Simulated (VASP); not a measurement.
# InP: GW band gap, scheme by scheme

InP, F-43m (no. 216), 2 atoms in the cell. PBE, GW; PAW potentials In_d_GW, P_GW (PBE set).

| GW scheme | Iterations | Frequency points | Quasiparticle gap on the mesh (eV) | Gap of the starting point on the mesh (eV) | Quasiparticle gap at the zone centre (eV) | Starting gap at the zone centre (eV) | Correction of the gap between the band edges on the mesh (eV) |
|---|---|---|---|---|---|---|---|
| G0W0 low-scaling | 1 | 12 | 1.21 | 0.69 | 1.21 | 0.69 | 0.51 |
| G0W0 | 1 | 96 | 1.26 | 0.69 | 1.26 | 0.69 | 0.56 |
| evGW | 4 | 96 | 1.44 | 0.69 | 1.44 | 0.69 | 0.75 |
| QSGW | 5 | 96 | 1.82 | 0.69 | 1.82 | 0.69 | 1.13 |

Limits: spin-orbit coupling is left out, which changes the gap somewhat with In; the gaps are those between levels on the 4 × 4 × 4 mesh, and the dielectric constant is that of this mesh, not the crystal's own.

## Input of the first row

INCAR.step1:
```
PREC = Accurate
ENCUT = 350
ISMEAR = 0
SIGMA = 0.05
LASPH = T
LREAL = F
GGA = PE
ALGO = Normal
EDIFF = 1E-8
NELM = 150
LWAVE = T
LCHARG = F
KPAR = 4
```

INCAR.step2, as INCAR.step1 but for:
```
- ALGO = Normal
- NELM = 150
+ ALGO = Exact
+ NELM = 1
+ ISTART = 1
+ NBANDS = 240
+ LOPTICS = T
```

INCAR.step3:
```
PREC = Accurate
ENCUT = 350
ISMEAR = 0
SIGMA = 0.05
LASPH = T
LREAL = F
GGA = PE
ALGO = G0W0R
NBANDS = 240
NBANDSGW = 13
ENCUTGW = 160
NOMEGA = 12
PRECFOCK = Fast
ISTART = 1
LWAVE = F
LCHARG = F
MAXMEM = 1800
LFOCKSTD = T
```

KPOINTS:
```
k-points
0
Gamma
  4 4 4
```

POSCAR:
```
InP
1.0
    0.0000000000      2.9305000000      2.9305000000
    2.9305000000      0.0000000000      2.9305000000
    2.9305000000      2.9305000000      0.0000000000
In P
1 1
Direct
    0.0000000000      0.0000000000      0.0000000000
    0.7500000000      0.7500000000      0.7500000000
```

Commands (each step's output is kept before the next begins):
```
cat potpaw_PBE.64/In_d_GW/POTCAR potpaw_PBE.64/P_GW/POTCAR > POTCAR
cp INCAR.step1 INCAR
mpirun -np 4 vasp_std > vasp.out
cp INCAR.step2 INCAR
mpirun -np 4 vasp_std > vasp.out
cp INCAR.step3 INCAR
mpirun -np 4 vasp_std > vasp.out
```

Changes of the last row against the first:
```
(step 3)
- ALGO = G0W0R
- NBANDSGW = 13
- NOMEGA = 12
- MAXMEM = 1800
- LFOCKSTD = True
+ ALGO = QPGW
+ NBANDSGW = 19
+ NOMEGA = 96
+ NELMGW = 5
+ OMEGAMAX = 30
+ LOPTICS = True
+ LPEAD = True
+ KPAR = 4
```

VASP 6.6.1 took 1388 s on 4 cores (Intel Xeon Platinum 8259CL @ 2.50GHz (Skylake/Cascade Lake)), a shared host.
